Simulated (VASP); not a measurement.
# CaO: formation energy of interstitial H, part 3 of 3

How easily does interstitial H form in CaO? The host is relaxed first, then a supercell is run with and without the defect. The start is a computed cell from the Materials Project.

VASP 6.6.1, plane waves and PAW; the level of theory is named at each step.

So far. Step 11 (Relaxing the defect, spin collinear, charge 0): After the relaxation H lies 0.02 Å from the centre of its site, and its nearest atoms are 4 Ca and 4 O at 2.09 to 2.15 Å.

### 13. Relaxing the defect, charge -1

This step: PBEsol; plane waves and PAW (Ca_pv, O, H) (VASP 6.6.1).

This cell carries charge -1, set by NELECT and balanced by a uniform background.

Contents of INCAR:

```
SYSTEM = Ca27HO27
PREC = Normal
ENCUT = 400
EDIFF = 1E-05
NELM = 120
ISMEAR = 0
SIGMA = 0.05
LREAL = Auto
ALGO = Fast
GGA = PS
NELECT = 380
LORBIT = 11
LWAVE = True
LCHARG = .FALSE.
KPAR = 4
NCORE = 2
IBRION = 2
NSW = 50
ISIF = 2
EDIFFG = -0.03
POTIM = 0.4
MAXMIX = 40
ISYM = 0
```

Contents of POSCAR:

```
Ca27HO27
1.0
    0.0000000000      7.1447265366      7.1447265366
    7.1447265366      0.0000000000      7.1447265366
    7.1447265366      7.1447265366      0.0000000000
Ca O H
27 27 1
Direct
    0.9976384000      0.0006271900      0.0001666300
    0.0113062600      0.9934979800      0.3295838700
    0.0000000000      0.0000000000      0.6666666700
    0.0025630800      0.3294662600      0.0015416300
    0.0000000000      0.3333333300      0.3333333300
    0.0000000000      0.3333333300      0.6666666700
    0.0000000000      0.6666666700      0.0000000000
    0.0000000000      0.6666666700      0.3333333300
    0.0000000000      0.6666666700      0.6666666700
    0.3299830300      0.9970316700      0.9960886800
    0.3333333300      0.0000000000      0.3333333300
    0.3333333300      0.0000000000      0.6666666700
    0.3333333300      0.3333333300      0.0000000000
    0.3333333300      0.3333333300      0.3333333300
    0.3333333300      0.3333333300      0.6666666700
    0.3333333300      0.6666666700      0.0000000000
    0.3333333300      0.6666666700      0.3333333300
    0.3333333300      0.6666666700      0.6666666700
    0.6666666700      0.0000000000      0.0000000000
    0.6666666700      0.0000000000      0.3333333300
    0.6666666700      0.0000000000      0.6666666700
    0.6666666700      0.3333333300      0.0000000000
    0.6666666700      0.3333333300      0.3333333300
    0.6666666700      0.3333333300      0.6666666700
    0.6666666700      0.6666666700      0.0000000000
    0.6666666700      0.6666666700      0.3333333300
    0.6666666700      0.6666666700      0.6666666700
    0.1697670300      0.1631269900      0.1673102800
    0.1666666700      0.1666666700      0.5000000000
    0.1668831100      0.1629395800      0.8378584000
    0.1666666700      0.5000000000      0.1666666700
    0.1666666700      0.5000000000      0.5000000000
    0.1666666700      0.5000000000      0.8333333300
    0.1645422500      0.8343535600      0.1621984700
    0.1666666700      0.8333333300      0.5000000000
    0.1666666700      0.8333333300      0.8333333300
    0.5000000000      0.1666666700      0.1666666700
    0.5000000000      0.1666666700      0.5000000000
    0.5000000000      0.1666666700      0.8333333300
    0.5000000000      0.5000000000      0.1666666700
    0.5000000000      0.5000000000      0.5000000000
    0.5000000000      0.5000000000      0.8333333300
    0.5000000000      0.8333333300      0.1666666700
    0.5000000000      0.8333333300      0.5000000000
    0.5000000000      0.8333333300      0.8333333300
    0.8385209100      0.1612745000      0.1701926000
    0.8333333300      0.1666666700      0.5000000000
    0.8333333300      0.1666666700      0.8333333300
    0.8333333300      0.5000000000      0.1666666700
    0.8333333300      0.5000000000      0.5000000000
    0.8333333300      0.5000000000      0.8333333300
    0.8333333300      0.8333333300      0.1666666700
    0.8333333300      0.8333333300      0.5000000000
    0.8333333300      0.8333333300      0.8333333300
    0.0808686000      0.0889559800      0.0768887300
```

Contents of KPOINTS:

```
Automatic mesh
0
Gamma
2 2 2
0 0 0
```

PAW data sets: Ca_pv, O and H (PBE family, release 64).

The run is started by

```console
> mpirun -np 8 vasp_std
```

Elapsed: 20 min, on 8 MPI ranks of AMD EPYC 7R43, shared host; peak memory 4.3 GiB; 2.6 h of CPU time.

Relaxation path:

| step | energy less that of the first step (eV) | largest force (eV/Å) |
| --- | --- | --- |
| 1 | 0.0000 | 2.7094 |
| 2 | -0.8732 | 1.5855 |
| 3 | -1.1477 | 0.5446 |
| 4 | -1.1490 | 0.5271 |
| 5 | -1.2875 | 0.2469 |
| 6 | -1.3088 | 0.1993 |
| 7 | -1.3230 | 0.0784 |
| 8 | -1.3248 | 0.0427 |
| 9 | -1.3264 | 0.0300 |
| 10 | -1.3270 | 0.0297 |

The atoms that moved most (Å):

| atom | dx | dy | dz | length |
| --- | --- | --- | --- | --- |
| O30 | -0.133 | -0.158 | 0.149 | 0.255 |
| O46 | 0.134 | -0.179 | -0.121 | 0.254 |
| O34 | -0.103 | 0.168 | -0.115 | 0.228 |
| O28 | 0.134 | 0.096 | 0.121 | 0.204 |
| Ca2 | 0.034 | -0.083 | -0.002 | 0.090 |
| Ca10 | 0.070 | 0.019 | 0.014 | 0.074 |
| H55 | -0.004 | 0.056 | -0.021 | 0.060 |
| Ca1 | 0.019 | 0.041 | 0.038 | 0.060 |

The run ended after 10 ionic steps, 1.327 eV below its first step, once the forces on the free atoms met EDIFFG = -0.03.

After the relaxation H lies 0.01 Å from the centre of its site, and its nearest atoms are 4 Ca and 4 O at 2.01 to 2.28 Å.

### 14. Partial density of one level, charge -1

Contents of INCAR:

```
SYSTEM = Ca27HO27
PREC = Normal
ENCUT = 400
EDIFF = 1E-05
NELM = 120
ISMEAR = 0
SIGMA = 0.05
LREAL = Auto
ALGO = Fast
GGA = PS
NELECT = 380
LWAVE = .FALSE.
LCHARG = .FALSE.
ISYM = 0
ISTART = 1
LPARD = .TRUE.
IBAND = 190
KPUSE = 1
LSEPB = .FALSE.
LSEPK = .FALSE.
NBANDS = 228
```

Contents of POSCAR:

```
Ca27HO27
1.0
    0.0000000000      7.1447265366      7.1447265366
    7.1447265366      0.0000000000      7.1447265366
    7.1447265366      7.1447265366      0.0000000000
Ca O H
27 27 1
Direct
    0.0019261852      0.0017275912      0.0016771856
    0.0029444486      0.0015954339      0.3262894786
    0.0004950845      0.0001077208      0.6660297526
    0.0023620845      0.3269670446      0.0018999207
    0.0012945275      0.3329289140      0.3333877154
    0.0008542113      0.3334109054      0.6653575566
    0.0002986933      0.6660619130      0.0003491901
    0.0008884973      0.6650878741      0.3334347456
    0.0006252716      0.6661430159      0.6661684718
    0.3273645486      0.0016454415      0.0013134716
    0.3339199597      0.0003214936      0.3333626564
    0.3337332419      0.0005853693      0.6651046487
    0.3337460833      0.3330130758      0.0008417246
    0.3335628300      0.3330196130      0.3333335665
    0.3337224126      0.3333056677      0.6652530864
    0.3336878588      0.6649644204      0.0005311219
    0.3336931212      0.6651465670      0.3331749411
    0.3334791400      0.6663287947      0.6665673368
    0.6662517266      0.0001543821      0.0002266780
    0.6656876674      0.0004011199      0.3337080225
    0.6667531902      0.9999911371      0.6660281171
    0.6657007315      0.3330680792      0.0011850208
    0.6658671941      0.3331164952      0.3336818176
    0.6668111176      0.3331931775      0.6667016680
    0.6664755841      0.6660103470      0.0002455120
    0.6668300439      0.6663182717      0.3333112414
    0.6668989895      0.6662772236      0.6667418988
    0.1755058135      0.1742757703      0.1749765291
    0.1666189835      0.1661669803      0.4999515032
    0.1755339695      0.1751204640      0.8070747408
    0.1665928245      0.4997224318      0.1663260880
    0.1664434606      0.5002056697      0.5000652189
    0.1668706518      0.4999764800      0.8333434015
    0.1753856399      0.8073655833      0.1748382619
    0.1672629260      0.8326770796      0.5001575159
    0.1666713199      0.8328553211      0.8329669249
    0.5004689320      0.1661101084      0.1665386607
    0.5005469417      0.1661722713      0.5001764162
    0.5004998766      0.1663963642      0.8329129856
    0.5004894515      0.4999016607      0.1663834199
    0.5008605985      0.5003926843      0.5005810508
    0.5008862970      0.5001427154      0.8314860256
    0.5004681954      0.8328178024      0.1664398314
    0.5009260651      0.8310668942      0.5005925845
    0.5005956393      0.8326511532      0.8327978811
    0.8081634591      0.1747024835      0.1755277737
    0.8336374463      0.1662997280      0.5002152012
    0.8330727991      0.1665238729      0.8331475257
    0.8334511014      0.4999562997      0.1667143660
    0.8315651698      0.5003268472      0.5005067098
    0.8334503551      0.4998860289      0.8333585564
    0.8329530863      0.8329311458      0.1666773113
    0.8336436352      0.8325817611      0.5002741911
    0.8333807582      0.8331798977      0.8332457153
    0.0835861584      0.0833104518      0.0819796818
```

KPOINTS is that of step 13.

The WAVECAR or CHGCAR of an earlier step is read.

The run is started by

```console
> mpirun -np 8 vasp_std
```

Elapsed: 6.6 s, on 8 MPI ranks; 47 s of CPU time.

Partial charge density in the ac plane at fractional y = 0.083, through the centre, with atoms of H within 0.45 Å of it. It is the smooth field of the valence electrons, not physical close to the nuclei.

Ten steps, logarithmic in the rise over the least value, from '_' (-0.01 × 1e-1 Å⁻³) to '@' (8.69 × 1e-1 Å⁻³), each cell a mean:
```
__..::------..__....________________________________....
..______________....____________________________________
______....::....________________________________________
________..::::..________________________________________
________________________________________________________
________________________________________________________
________________________________________________________
________________________________________________________
________________________________________________________
________________________________________________________
________________________________________________________
________________________________________________________
________________________________________________________
________________________________________________________
________________________________________________________
____________________________________________________....
....______________________________________________......
______....______________________________________..______
--::..__..::__________________________________..::..__::
++++==::..::::________________________________..::..__--
**####**--......________________________________....__--
**%%@@%%**--__________________________________________--
++##@@@@##++::________________________________________::
::==******++--__....________________________________..__
```
Columns run along a (10.1 Å), rows up along c (10.1 Å). Atoms in or near the plane, at fractional coordinates: H at (0.08, 0.08).

### 15. Formation energies

This step: point defect, PBEsol; plane waves and PAW (VASP 6.6.1).

Derived from the runs above.

Numbers from this step:

| Item | Value |
| --- | --- |
| formation energy of the neutral defect | 2.572 eV |
| gap of the perfect supercell, on its mesh | 3.545 eV |
| dielectric constant in the correction | 15.75 |
| host formation enthalpy | -3.104 eV/atom |

Formation energies (H from its element), with the Fermi level at the valence top and at the conduction bottom (gap 3.54 eV):

| charge | at valence top (eV) | at conduction bottom (eV) | correction included (eV) |
| --- | --- | --- | --- |
| +1 | -0.98 | 2.56 | 0.10 |
| 0 | 2.57 | 2.57 | 0.00 |
| −1 | 4.38 | 0.83 | 0.10 |

(Fermi level (eV), lowest formation energy (eV)): (0.00, -0.98), (0.32, -0.66), (0.64, -0.34), (0.97, -0.01), (1.29, 0.31), (1.61, 0.63), (1.93, 0.95), (2.26, 1.28), (2.58, 1.60), (2.90, 1.48), (3.22, 1.16), (3.54, 0.83)

Levels and occupations at the first k-point; a full level shows 1, which is two electrons in a run without spin and one in a spin channel. The single-particle levels (eV, zero at the valence-band top of the host):

|  | conduction bottom | valence top |
| --- | --- | --- |
| q = +1 | 3.54 | 0.00 |
| q = 0 | 3.54 | 0.00 |
| q = -1 | 3.54 | 0.00 |

|  | spin | occupation | energy (eV) |
| --- | --- | --- | --- |
| q = 0 | up | 1 | 1.03 |
| q = 0 | down | 0 | 2.00 |
| q = -1 |  | 1 | 1.38 |

The formation energy is the energy of the relaxed defect cell less that of the perfect cell, with each removed atom booked to its reference and each added atom taken from it. For charge q, q times the Fermi level (the perfect cell's valence-band top plus E_F) and an image-charge term are added.

References, in eV an atom: H -3.252 (H2 molecule), Ca -2.122 (crystal Fm-3m) and O -5.126 (O2 molecule). They were run at the supercell's cutoff and functional, without U, and count both elements from their own phases.

By charge state:

| charge | formation energy, Fermi level at the valence-band top (eV) | of which image charge (eV) | shift of the far core potentials (eV) | moment (μB) | largest move from the displaced start (Å) |
| --- | --- | --- | --- | --- | --- |
| -1 | 4.378 | 0.101 | -0.049 | no spin | 0.25 |
| 0 | 2.572 | 0.000 | 0.018 | 1.00 | 0.12 |
| +1 | -0.980 | 0.101 | 0.110 | 0.00 | 1.01 |

The image-charge term is the point-charge Madelung energy over a dielectric constant of 15.75 (electrons and ions), scaled by 1 − (1 − 1/ε)/3. The potential shift aligns the single-particle levels and is not added to the energies; levels within 0.4 eV of an edge, or in cells whose shift exceeds 0.2 eV, are left out, since at this cell size they may be band states; some may be the defect's own. The shift reaches 0.11 eV here; since it is left out, levels between charges can be wrong by as much, and with them the order of the charges.

Levels between neighbouring charges run, above the valence-band top: (0/-1) at 1.81 eV and (+1/0) at 3.55 eV. The gap of the perfect cell on its mesh is 3.54 eV; a level outside it means that one of its two charges is never the lower one for a Fermi level in the gap.

### 16. What came out

```json
{
  "formation energy at charge -1": "4.378 eV",
  "formation energy at charge 0": "2.572 eV",
  "formation energy at charge +1": "-0.980 eV",
  "gap of the perfect supercell, on its mesh": "3.54 eV",
  "host formation enthalpy": "-3.10 eV/atom"
}
```

**Reading.** Interstitial H costs 4.38 eV at charge -1, 2.57 eV at charge 0 and -0.98 eV at charge +1 with the Fermi level at the valence-band top at the one site run, which need not be the lowest, with every exchanged atom at the energy of its element. At charge +1: After the relaxation H lies 1.03 Å from the centre of its site, and its nearest atoms are 1 O at 0.98 Å. At charge 0: After the relaxation H lies 0.02 Å from the centre of its site, and its nearest atoms are 4 Ca and 4 O at 2.09 to 2.15 Å. At charge -1: After the relaxation H lies 0.01 Å from the centre of its site, and its nearest atoms are 4 Ca and 4 O at 2.01 to 2.28 Å. With the Fermi level at the valence-band top the lowest of the charge states run is +1, and at the conduction-band bottom -1. Semilocal functionals make the gap too small, so transition levels near the band edges are uncertain. Atoms lie up to 1.04 Å apart between the charge states, so they relaxed to different structures, or to copies of one under the host's symmetry, and each may be only a local minimum. Where a line falls below zero the defect would form of itself and pin the Fermi level, or these elemental references lie outside the host's range of stability. The supercell of 54 atoms is small, so interactions between images remain. A relaxation stopped short of its threshold, at a residual force of 0.09 eV/Å, so the energy of that state, where it is used, is an upper bound.

[Lines on the potential files, build, host, timing and source positions are cut from VASP's logs without a mark.]

[Logs are printed without paths, hosts, clocks, repeated set-up lines and the standing remarks that a program may print on its own settings, such as how far it seeks lower states.]

[Hosts, paths, dates, database ids (printed as entryN), source tags and the programs' standing remarks are cut or masked in the printed files.]

[In band tables of VASP the shares of atoms and orbitals are scaled to a sum of 1 inside the atoms' spheres.]

[Runs that stopped without an error message from VASP are left out.]
